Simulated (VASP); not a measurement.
Crystal: LiRh.

```
Rh Li
1.0
     2.65230    0.00000    0.00000
    -1.32615    2.29696    0.00000
     0.00000    0.00000    4.32660
Rh Li
1 1
Direct
  0.65435 0.33726 0.00912
  0.00438 0.99746 0.49699
```

The cell comes from a database or a generator and needn't be the stable form of this composition.

The cell isn't the ideal one: atoms moved at random, drawn with an rms of 0.05 Å.

| Item | Value |
| --- | --- |
| Program | VASP 6.6.1 |
| Task | relaxation of the atoms |
| Functional | r2SCAN |
| Potentials or basis | VASP PAW PBE potentials, release 64 (Rh_pv, Li_sv) |
| Cutoff | 520 eV |
| k mesh | 8 × 8 × 5 |
| Occupations | methfessel-paxton, width 0.1 eV |
| Spin | no spin polarisation |

At the start: pressure -0.8 GPa; volume 13.18 Å³/atom.

**Question.** Where does the relaxation end?

**Answer.** Over 7 steps the energy falls by 3.8 meV/atom; space group P-6m2 (No. 187, to 0.05 Å).

The path:
```tsv
step	energy change (eV)	largest force (eV/Å)	pressure (GPa)
1	0.0000	0.2557	-0.76
2	-0.0018	0.2238	-0.79
3	-0.0067	0.0766	-0.96
4	-0.0070	0.0534	-0.95
5	-0.0071	0.0452	-0.96
6	-0.0074	0.0243	-0.94
7	-0.0075	0.0125	-0.97
```

Final structure:
```
Rh Li
1.0
     2.65230    0.00000    0.00000
    -1.32615    2.29696    0.00000
     0.00000    0.00000    4.32660
Rh Li
1 1
Direct
  0.65960 0.33476 0.00393
  0.99913 0.99996 0.50218
```

Caveat: the cutoff is under 1.25 times the usual one of these potentials, so pressure, stress and relaxed cells hold a basis-set (Pulay) error; the PAW data sets were made with another functional, which shifts forces and pressure a little.

Time and hardware: the r2SCAN relaxation behind this (2 atoms in its input) took 15 min of wall time on one MPI rank of Intel Xeon Platinum 8488C (Sapphire Rapids). The host was shared with other jobs, which can slow a run.
